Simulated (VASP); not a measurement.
# Li3ScCl6 (Fm-3m) in VASP: notebook

Runs on Li3ScCl6. Level: r2SCAN+D4. Tasks: single point.

Program: VASP 6.6.1. These are calculated values, not measurements. Logs are shortened: lines on timing, memory, paths and dates and some standing lists are left out, and cuts for length are marked.

### Step 1. The cell of the first run

Symmetry: Fm-3m, No. 225, cubic system. The conventional cell has a = 9.832 Å, b = 9.832 Å, c = 9.832 Å, α = 90.00°, β = 90.00°, γ = 90.00°. Within 4.6 Å of Li (site symmetry -43m) lie 12 Cl at 3.48 Å and 4 Sc at 4.26 Å and 4 Li at 4.26 Å. Li (site symmetry m-3m) has 6 Cl at 2.46 Å within 3.2 Å. Within 3.2 Å of Sc (site symmetry m-3m) lie 6 Cl at 2.46 Å. Cl (site symmetry 4mm) has 1 Sc at 2.46 Å and 1 Li at 2.46 Å within 3.2 Å.

### Step 2. Single point, r2SCAN+D4

POSCAR

```
Li3ScCl6
1.0
    0.0000000000      4.9158399545      4.9158399545
    4.9158399545      0.0000000000      4.9158399545
    4.9158399545      4.9158399545      0.0000000000
Li Sc Cl
3 1 6
Direct
    0.7500000095      0.7500000095      0.7500000095
    0.2499999905      0.2499999905      0.2499999905
    0.5000000000      0.5000000000      0.5000000000
    0.0000000000      0.0000000000      0.0000000000
    0.7502023597      0.2497976223      0.2497976223
    0.2497976223      0.2497976223      0.7502023597
    0.2497976403      0.7502023777      0.7502023777
    0.2497976223      0.7502023597      0.2497976223
    0.7502023777      0.2497976403      0.7502023777
    0.7502023777      0.7502023777      0.2497976403
```

INCAR.step1

```
SYSTEM = Li3ScCl6
PREC = Accurate
ENCUT = 520
ISMEAR = 0
SIGMA = 0.01
LREAL = .False.
LASPH = .True.
NELM = 100
NBANDS = 42
GGA = PE
ALGO = Normal
EDIFF = 1E-4
LWAVE = .True.
LCHARG = .False.
```

INCAR.step2

```
SYSTEM = Li3ScCl6
PREC = Accurate
ENCUT = 520
EDIFF = 1E-6
ISMEAR = 0
SIGMA = 0.01
LREAL = .False.
LASPH = .True.
NELM = 100
ALGO = Normal
ISIF = 2
LWAVE = .False.
LCHARG = .False.
METAGGA = R2SCAN
LMIXTAU = .True.
IVDW = 13
VDW_S6 = 1.0
VDW_S8 = 0.6018749
VDW_A1 = 0.51559235
VDW_A2 = 5.77342911
NBANDS = 42
ISTART = 1
```

KPOINTS

```
Automatic mesh
0
Gamma
  4 4 4
  0 0 0
```

Potentials or basis: VASP PAW PBE potentials, release 64 (Li_sv, Sc_sv, Cl).

Started as:

```sh
cat potpaw_PBE.64/Li_sv/POTCAR potpaw_PBE.64/Sc_sv/POTCAR potpaw_PBE.64/Cl/POTCAR > POTCAR
cp INCAR.step1 INCAR
mpirun -np 1 vasp_std > vasp.out
cp INCAR.step2 INCAR
mpirun -np 1 vasp_std > vasp.out
```

OUTCAR:

```text
SYSTEM = Li3ScCl6
   PREC = Accurate
   ENCUT = 520
   EDIFF = 1E-6
   ISMEAR = 0
   LREAL = .False.
   LASPH = .True.
   NELM = 100
   ISIF = 2
   METAGGA = R2SCAN
   IVDW = 13
   ISTART = 1

 ion  position               nearest neighbor table
   1  0.750  0.750  0.750-
   2  0.250  0.250  0.250-
   3  0.500  0.500  0.500-   5 2.46   6 2.46   7 2.46   8 2.46   9 2.46  10 2.46
   4  0.000  0.000  0.000-   5 2.46   6 2.46   7 2.46   8 2.46   9 2.46  10 2.46
   5  0.750  0.250  0.250-   4 2.46   3 2.46
   6  0.250  0.250  0.750-   4 2.46   3 2.46
   7  0.250  0.750  0.750-   4 2.46   3 2.46
   8  0.250  0.750  0.250-   4 2.46   3 2.46
   9  0.750  0.250  0.750-   4 2.46   3 2.46
  10  0.750  0.750  0.250-   4 2.46   3 2.46

  LATTYP: Found a face centered cubic cell.
 ALAT       =     9.8316799090

  Lattice vectors:

 A1 = (   0.0000000000,   4.9158399545,   4.9158399545)
 A2 = (   4.9158399545,   0.0000000000,   4.9158399545)
 A3 = (   4.9158399545,   4.9158399545,   0.0000000000)

Analysis of symmetry for initial positions (statically):
=====================================================================
 Subroutine PRICEL returns:
 Original cell was already a primitive cell.

 Routine SETGRP: Setting up the symmetry group for a
 face centered cubic supercell.

 Subroutine GETGRP returns: Found 48 space group operations
 (whereof 48 operations were pure point group operations)
 out of a pool of 48 trial point group operations.

The static configuration has the point symmetry O_h .

Analysis of symmetry for dynamics (positions and initial velocities):
=====================================================================
 Subroutine PRICEL returns:
 Original cell was already a primitive cell.

 Routine SETGRP: Setting up the symmetry group for a
 face centered cubic supercell.

 Subroutine GETGRP returns: Found 48 space group operations
 (whereof 48 operations were pure point group operations)
 out of a pool of 48 trial point group operations.

The dynamic configuration has the point symmetry O_h .

 Subroutine INISYM returns: Found 48 space group operations
 (whereof 48 operations are pure point group operations),
 and found     1 'primitive' translations

----------------------------------------------------------------------------------------

                                     Primitive cell

  volume of cell :     237.5873

  direct lattice vectors                    reciprocal lattice vectors
     0.000000000  4.915839954  4.915839954    -0.101712018  0.101712018  0.101712018
     4.915839954  0.000000000  4.915839954     0.101712018 -0.101712018  0.101712018
     4.915839954  4.915839954  0.000000000     0.101712018  0.101712018 -0.101712018

  length of vectors
     6.952047534  6.952047534  6.952047534     0.176170382  0.176170382  0.176170382

  position of ions in fractional coordinates (direct lattice)
     0.750000009  0.750000009  0.750000009
     0.249999991  0.249999991  0.249999991
     0.500000000  0.500000000  0.500000000
     0.000000000  0.000000000  0.000000000
     0.750202360  0.249797622  0.249797622
     0.249797622  0.249797622  0.750202360
     0.249797640  0.750202378  0.750202378
     0.249797622  0.750202360  0.249797622
     0.750202378  0.249797640  0.750202378
     0.750202378  0.750202378  0.249797640

  ion indices of the primitive-cell ions
   primitive index   ion index
                 1           1
                 2           2
                 3           3
                 4           4
                 5           5
                 6           6
                 7           7
                 8           8
                 9           9
                10          10

----------------------------------------------------------------------------------------

 KPOINTS: Automatic mesh

Automatic generation of k-mesh.
 Grid dimensions read from file:
 generate k-points for:    4    4    4

 Generating k-lattice:

  Cartesian coordinates                     Fractional coordinates (reciprocal lattice)
    -0.025428004  0.025428004  0.025428004     0.250000000  0.000000000  0.000000000
     0.025428004 -0.025428004  0.025428004     0.000000000  0.250000000  0.000000000
     0.025428004  0.025428004 -0.025428004     0.000000000  0.000000000  0.250000000

  Length of vectors
     0.044042596  0.044042596  0.044042596

  Shift w.r.t. Gamma in fractional coordinates (k-lattice)
     0.000000000  0.000000000  0.000000000

 Subroutine IBZKPT returns following result:
 ===========================================

 Found      8 irreducible k-points:

 Following reciprocal coordinates:
            Coordinates               Weight
  0.000000  0.000000  0.000000      1.000000
  0.250000  0.000000  0.000000      8.000000
  0.500000  0.000000  0.000000      4.000000
  0.250000  0.250000  0.000000      6.000000
  0.500000  0.250000  0.000000     24.000000
 -0.250000  0.250000  0.000000     12.000000
  0.500000  0.500000  0.000000      3.000000
 -0.250000  0.500000  0.250000      6.000000
   k-points           NKPTS =      8   k-points in BZ     NKDIM =      8   number of bands    NBANDS=     42
   number of dos      NEDOS =    301   number of ions     NIONS =     10
   total plane-waves  NPLWV = 157464
   dimension x,y,z NGX =    54 NGY =   54 NGZ =   54
   dimension x,y,z NGXF=   108 NGYF=  108 NGZF=  108
   ions per type =               3   1   6
   NGX,Y,Z   is equivalent  to a cutoff of  12.91, 12.91, 12.91 a.u.
   NGXF,Y,Z  is equivalent  to a cutoff of  25.83, 25.83, 25.83 a.u.
 SYSTEM =  Li3ScCl6
   PREC   = accura    normal or accurate (medium, high low for compatibility)
   ISTART =      1    job   : 0-new  1-cont  2-samecut
   ICHARG =      0    charge: 1-file 2-atom 10-const
   ISPIN  =      1    spin polarized calculation?
   LNONCOLLINEAR =      F non collinear calculations
   LSORBIT =      F    spin-orbit coupling
   LASPH  =      T    aspherical Exc in radial PAW
   ENCUT  =  520.0 eV  38.22 Ry    6.18 a.u.  12.93 12.93 12.93*2*pi/ulx,y,z
   NELM   =    100;   NELMIN=  2; NELMDL=  0     # of ELM steps
   EDIFF  = 0.1E-05   stopping-criterion for ELM
   LREAL  =      F    real-space projection
   EDIFFG = 0.1E-04   stopping-criterion for IOM
   NSW    =      0    number of steps for IOM
   IBRION =     -1    ionic relax: 0-MD 1-quasi-New 2-CG
   NFREE  =      0    steps in history (QN), initial steepest desc. (CG)
   ISIF   =      2    stress and relaxation
   ISYM   =      2    0-nonsym 1-usesym 2-fastsym
   POTIM  = 0.5000    time-step for ionic-motion
   TEBEG  =    0.0;   TEEND  =   0.0 temperature during run
   PSTRESS=    0.0 pullay stress
   NELECT =      62.0000    total number of electrons
   NUPDOWN=      -1.0000    fix difference up-down
   EMIN   =  10.00;   EMAX   =-10.00  energy-range for DOS
   EFERMI =   0.00;   METHOD = LEGACY
   ISMEAR =     0;   SIGMA  =   0.01  broadening in eV -4-tet -1-fermi 0-gaus
   EFERMI_NEDOS =   21; number of points for ismear=-14 and -15
   IALGO  =     38    algorithm
   IMIX   =      4    mixing-type and parameters
     AMIX     =   0.40;   BMIX     =  1.00
     AMIX_MAG =   1.60;   BMIX_MAG =  1.00
  volume/ion in A,a.u.               =      23.76       160.33
  Fermi-wavevector in a.u.,A,eV,Ry     =   1.046159  1.976954 14.890876  1.094448
  Thomas-Fermi vector in A             =   2.180985
   LORBIT       =      0    0 simple, 1 ext, 2 COOP (PROOUT), +10 PAW based schemes
   METAGGA = R2SCAN    functional components
   LHFCALC =     F    Hartree Fock is set to
   AEXX    =    0.0000 exact exchange contribution
   IVDW    =    13    specifies the selected vdW correction
   LEPSILON=     F    determine dielectric tensor
   LRPA    =     F    only Hartree local field effects (RPA)
 non-spin polarized calculation
 Gauss-broadening in eV      SIGMA  =   0.01
  energy-cutoff  :      520.00
  volume of cell :      237.59
 maximum number of plane-waves:      6434
 NGX is ok and might be reduce to    54
   NGX = 25   NGY = 25   NGZ = 25

 number of electron      62.0000002 magnetization

 Free energy of the ion-electron system (eV)
  ---------------------------------------------------
  ext. energy  EPLUGINS =         0.00000000
  ---------------------------------------------------
  free energy    TOTEN  =       -74.52628524 eV

  energy without entropy =      -74.52628524  energy(sigma->0) =      -74.52628524

 E-fermi :  -0.2595     XC(G=0):  -8.2246

 val. band max:       -0.3534152021   @ k =   0.0000   0.0000   0.0000
 cond. band min:       3.9022410067   @ k =   0.0000   0.0000   0.0000
 fundamental gap:      4.2556562087
 Fermi energy:        -0.2595240235

 k-point     1 :       0.0000    0.0000    0.0000
  band No.  band energies     occupation
      1     -50.5338      2.00000
      2     -48.0225      2.00000
      3     -48.0225      2.00000
      4     -45.4422      2.00000
      5     -28.1952      2.00000
      6     -28.1952      2.00000
[... 34 lines left out ...]
     41       8.6004      0.00000
     42       8.6008      0.00000

 k-point     2 :       0.2500    0.0000    0.0000
  band No.  band energies     occupation
      1     -50.5338      2.00000
      2     -48.0225      2.00000
      3     -48.0225      2.00000
      4     -45.4422      2.00000
      5     -28.1952      2.00000
      6     -28.1952      2.00000
[... 34 lines left out ...]
     41       8.3065      0.00000
     42       8.3082      0.00000

 k-point     3 :       0.5000    0.0000    0.0000
  band No.  band energies     occupation
      1     -50.5338      2.00000
      2     -48.0225      2.00000
      3     -48.0225      2.00000
      4     -45.4422      2.00000
      5     -28.1953      2.00000
      6     -28.1952      2.00000
[... 34 lines left out ...]
     41       8.2146      0.00000
     42       8.2231      0.00000

 k-point     4 :       0.2500    0.2500    0.0000
  band No.  band energies     occupation
      1     -50.5338      2.00000
      2     -48.0225      2.00000
      3     -48.0225      2.00000
      4     -45.4421      2.00000
      5     -28.1952      2.00000
      6     -28.1952      2.00000
[... 34 lines left out ...]
     41       7.9601      0.00000
     42       8.3761      0.00000

 k-point     5 :       0.5000    0.2500    0.0000
  band No.  band energies     occupation
      1     -50.5338      2.00000
      2     -48.0225      2.00000
      3     -48.0225      2.00000
      4     -45.4422      2.00000
      5     -28.1952      2.00000
      6     -28.1952      2.00000
[... 34 lines left out ...]
     41       7.7435      0.00000
     42       7.8022      0.00000

 k-point     6 :      -0.2500    0.2500    0.0000
  band No.  band energies     occupation
      1     -50.5338      2.00000
      2     -48.0225      2.00000
      3     -48.0225      2.00000
      4     -45.4422      2.00000
      5     -28.1952      2.00000
      6     -28.1952      2.00000
[... 34 lines left out ...]
     41       7.7236      0.00000
     42       7.8355      0.00000

 k-point     7 :       0.5000    0.5000    0.0000
  band No.  band energies     occupation
      1     -50.5338      2.00000
      2     -48.0226      2.00000
      3     -48.0225      2.00000
      4     -45.4422      2.00000
      5     -28.1952      2.00000
      6     -28.1952      2.00000
[... 34 lines left out ...]
     41       7.5390      0.00000
     42       7.5406      0.00000

 k-point     8 :      -0.2500    0.5000    0.2500
  band No.  band energies     occupation
      1     -50.5338      2.00000
      2     -48.0225      2.00000
      3     -48.0225      2.00000
      4     -45.4422      2.00000
      5     -28.1952      2.00000
      6     -28.1952      2.00000
[... 34 lines left out ...]
     41       7.6184      0.00000
     42       7.7753      0.00000

------------------------ aborting loop because EDIFF is reached ----------------------------------------

  DFT-D4 for vdW energy calculation

  Edisp (eV):   -1.02520

  FORCE on cell =-STRESS in cart. coord.  units (eV):
  Direction    XX          YY          ZZ          XY          YZ          ZX
  --------------------------------------------------------------------------------------
  -------------------------------------------------------------------------------------
  Total      -0.21956    -0.21956    -0.21956    -0.00000     0.00000     0.00000
  in kB      -1.48059    -1.48059    -1.48059    -0.00000     0.00000     0.00000
  external pressure =       -1.48 kB  Pullay stress =        0.00 kB

 VOLUME and BASIS-vectors are now :
 -----------------------------------------------------------------------------
  energy-cutoff  :      520.00
  volume of cell :      237.59
      direct lattice vectors                 reciprocal lattice vectors
     0.000000000  4.915839954  4.915839954    -0.101712018  0.101712018  0.101712018
     4.915839954  0.000000000  4.915839954     0.101712018 -0.101712018  0.101712018
     4.915839954  4.915839954  0.000000000     0.101712018  0.101712018 -0.101712018

 POSITION                                       TOTAL-FORCE (eV/Angst)
 -----------------------------------------------------------------------------------
      7.37376      7.37376      7.37376        -0.000000      0.000000      0.000000
      2.45792      2.45792      2.45792        -0.000000      0.000000      0.000000
      4.91584      4.91584      4.91584         0.000000      0.000000      0.000000
      0.00000      0.00000      0.00000         0.000000      0.000000      0.000000
      2.45593      4.91584      4.91584         0.045502      0.000000      0.000000
      4.91584      4.91584      2.45593         0.000000      0.000000      0.045502
      7.37575      4.91584      4.91584        -0.045502      0.000000      0.000000
      4.91584      2.45593      4.91584         0.000000      0.045502      0.000000
      4.91584      7.37575      4.91584         0.000000     -0.045502      0.000000
      4.91584      4.91584      7.37575         0.000000      0.000000     -0.045502
 -----------------------------------------------------------------------------------
    total drift:                                0.000000      0.000000     -0.000000

  FREE ENERGIE OF THE ION-ELECTRON SYSTEM (eV)
  ---------------------------------------------------
  free  energy   TOTEN  =       -75.5514822468 eV

  energy  without entropy=      -75.5514822468  energy(sigma->0) =      -75.55148225
```

Wall time 4.5 min (1 thread of Intel Xeon 6975P-C (Granite Rapids), shared host); peak memory 0.45 GiB.

Results:

- Free energy: -75.5515 eV
- Largest force: 0.046 eV/Å
- Band gap on the k mesh: 4.26 eV, direct
- Dispersion energy per atom: -0.103 eV

Forces on the atoms (eV/Å):
```
Li   0.000  0.000  0.000
Li   0.000  0.000  0.000
Li   0.000  0.000  0.000
Sc   0.000  0.000  0.000
Cl   0.046  0.000  0.000
Cl   0.000  0.000  0.046
Cl  -0.046  0.000  0.000
Cl   0.000  0.046  0.000
Cl   0.000 -0.046  0.000
Cl   0.000  0.000 -0.046
```

Caveat: the cutoff is under 1.25 times the usual one of these potentials, so pressure, stress and relaxed cells hold a basis-set (Pulay) error; the PAW data sets were made with another functional, which shifts forces and pressure a little.

### Step 3. Single point, r2SCAN+D4

This run uses another cell than the first one, of 24.41 Å³/atom, 1.027 times its volume.

POSCAR

```
Li3ScCl6
1.0
    0.0000000000      4.9604790000      4.9604790000
    4.9604790000      0.0000000000      4.9604790000
    4.9604790000      4.9604790000      0.0000000000
Li Sc Cl
3 1 6
Direct
    0.7500000000      0.7500000000      0.7500000000
    0.2500000000      0.2500000000      0.2500000000
    0.5000000000      0.5000000000      0.5000000000
    0.0000000000      0.0000000000      0.0000000000
    0.7509180000      0.2490820000      0.2490820000
    0.2490820000      0.2490820000      0.7509180000
    0.2490820000      0.7509180000      0.7509180000
    0.2490820000      0.7509180000      0.2490820000
    0.7509180000      0.2490820000      0.7509180000
    0.7509180000      0.7509180000      0.2490820000
```

INCAR.step1

```
SYSTEM = Li3ScCl6
ALGO = Normal
EDIFF = 1E-4
ENCUT = 520
GGA = PE
ISMEAR = 0
LASPH = .TRUE.
LCHARG = .FALSE.
LREAL = .FALSE.
LWAVE = .TRUE.
NBANDS = 42
NELM = 100
PREC = Accurate
SIGMA = 0.01
```

INCAR.step2

```
SYSTEM = Li3ScCl6
ALGO = Normal
EDIFF = 1E-7
ENCUT = 520
ISIF = 2
ISMEAR = 0
ISTART = 1
IVDW = 13
LASPH = .TRUE.
LCHARG = .TRUE.
LELF = .TRUE.
LMIXTAU = .TRUE.
LREAL = .FALSE.
LVHAR = .TRUE.
LWAVE = .FALSE.
METAGGA = R2SCAN
NBANDS = 42
NELM = 100
PREC = Accurate
SIGMA = 0.01
VDW_A1 = 0.51559235
VDW_A2 = 5.77342911
VDW_S6 = 1.0
VDW_S8 = 0.6018749
```

KPOINTS

```
k-points
0
G
  4 4 4
  0 0 0
```

Potentials or basis: VASP PAW PBE potentials, release 64 (Li_sv, Sc_sv, Cl).

Started as:

```sh
cat potpaw_PBE.64/Li_sv/POTCAR potpaw_PBE.64/Sc_sv/POTCAR potpaw_PBE.64/Cl/POTCAR > POTCAR
cp INCAR.step1 INCAR
mpirun -np 1 vasp_std > vasp.out
cp INCAR.step2 INCAR
mpirun -np 1 vasp_std > vasp.out
```

Run time: 4.9 min. Hardware: 1 thread of Intel Xeon 6975P-C (Granite Rapids), shared host; peak memory 0.47 GiB.

It converged, with:

```
Free energy                : -75.5257 eV
Largest force              : 0.006 eV/Å
Band gap on the k mesh     : 4.23 eV, direct
Dispersion energy per atom : -0.101 eV
```

Forces on the atoms (eV/Å):
```
Li   0.000  0.000  0.000
Li   0.000  0.000  0.000
Li   0.000  0.000  0.000
Sc   0.000  0.000  0.000
Cl  -0.006  0.000  0.000
Cl   0.000  0.000 -0.006
Cl   0.006  0.000  0.000
Cl   0.000 -0.006  0.000
Cl   0.000  0.006  0.000
Cl   0.000  0.000  0.006
```

Levels at points of the mesh, in eV from the valence-band top:
```csv
k point,band 29,band 30,band 31,band 32,band 33,band 34
"(0.00, 0.00, 0.00)",0.00,0.00,0.00,4.23,4.23,4.23
"(0.50, 0.00, 0.00)",-0.39,-0.39,-0.38,4.29,4.44,4.44
"(0.50, 0.50, 0.00)",-0.54,-0.54,-0.01,4.26,4.62,4.62
```

Caveat: the cutoff is under 1.25 times the usual one of these potentials, so pressure, stress and relaxed cells hold a basis-set (Pulay) error; the PAW data sets were made with another functional, which shifts forces and pressure a little. A k mesh can miss the band edges.

(Continued in part 2 of 2.)
